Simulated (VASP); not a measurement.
MnO2 (rutile): the lattice constant a from VASP (plane waves, PAW) at several levels of theory. Static lattice.  The measured value holds thermal and zero-point effects that the static calculation lacks.

| level | lattice constant a (Å) | error against measurement |
|---|---|---|
| LDA | 4.335 | -1.4 % |
| PBE | 4.432 | +0.8 % |
| PBEsol | 4.376 | -0.5 % |
| revPBE | 4.462 | +1.4 % |
| RPBE | 4.473 | +1.7 % |
| AM05 | 4.383 | -0.3 % |
| PW91 | 4.429 | +0.7 % |
| PBE-D3 (zero damping) | 4.420 | +0.5 % |
| PBE-D3(BJ) | 4.411 | +0.3 % |
| optB88-vdW | 4.413 | +0.3 % |
| optB86b-vdW | 4.399 | +0.0 % |
| rev-vdW-DF2 | 4.401 | +0.1 % |
| vdW-DF-cx | 4.385 | -0.3 % |

Measured: 4.398 Å (as given by Zenji Hiroi, Progress in Solid State Chemistry (2015), arXiv:1503.02262).

The cell of the LDA run:

```
MnO2
1.0
    4.33471     0.00000     0.00000
    0.00000     4.33471     0.00000
    0.00000     0.00000     2.78496
Mn O
2 4
Direct
  0.00000   0.00000   0.00000
  0.50000   0.50000   0.50000
  0.30169   0.30169   0.00000
  0.80169   0.19831   0.50000
  0.19831   0.80169   0.50000
  0.69831   0.69831   0.00000
```
Starting moments (μB, in the order of the record's atoms Mn Mn O O O O): 2.1 -2.1 0.0 0.0 0.0 0.0.

Only levels that ran to the end are used. Left out are those held back, those with too coarse a band path, GW runs whose mesh misses a band edge, hybrids' fits of cells that aren't cubic and levels without matching references; a question may draw on a part of the rest.

The compound is MnO2 in the rutile structure.
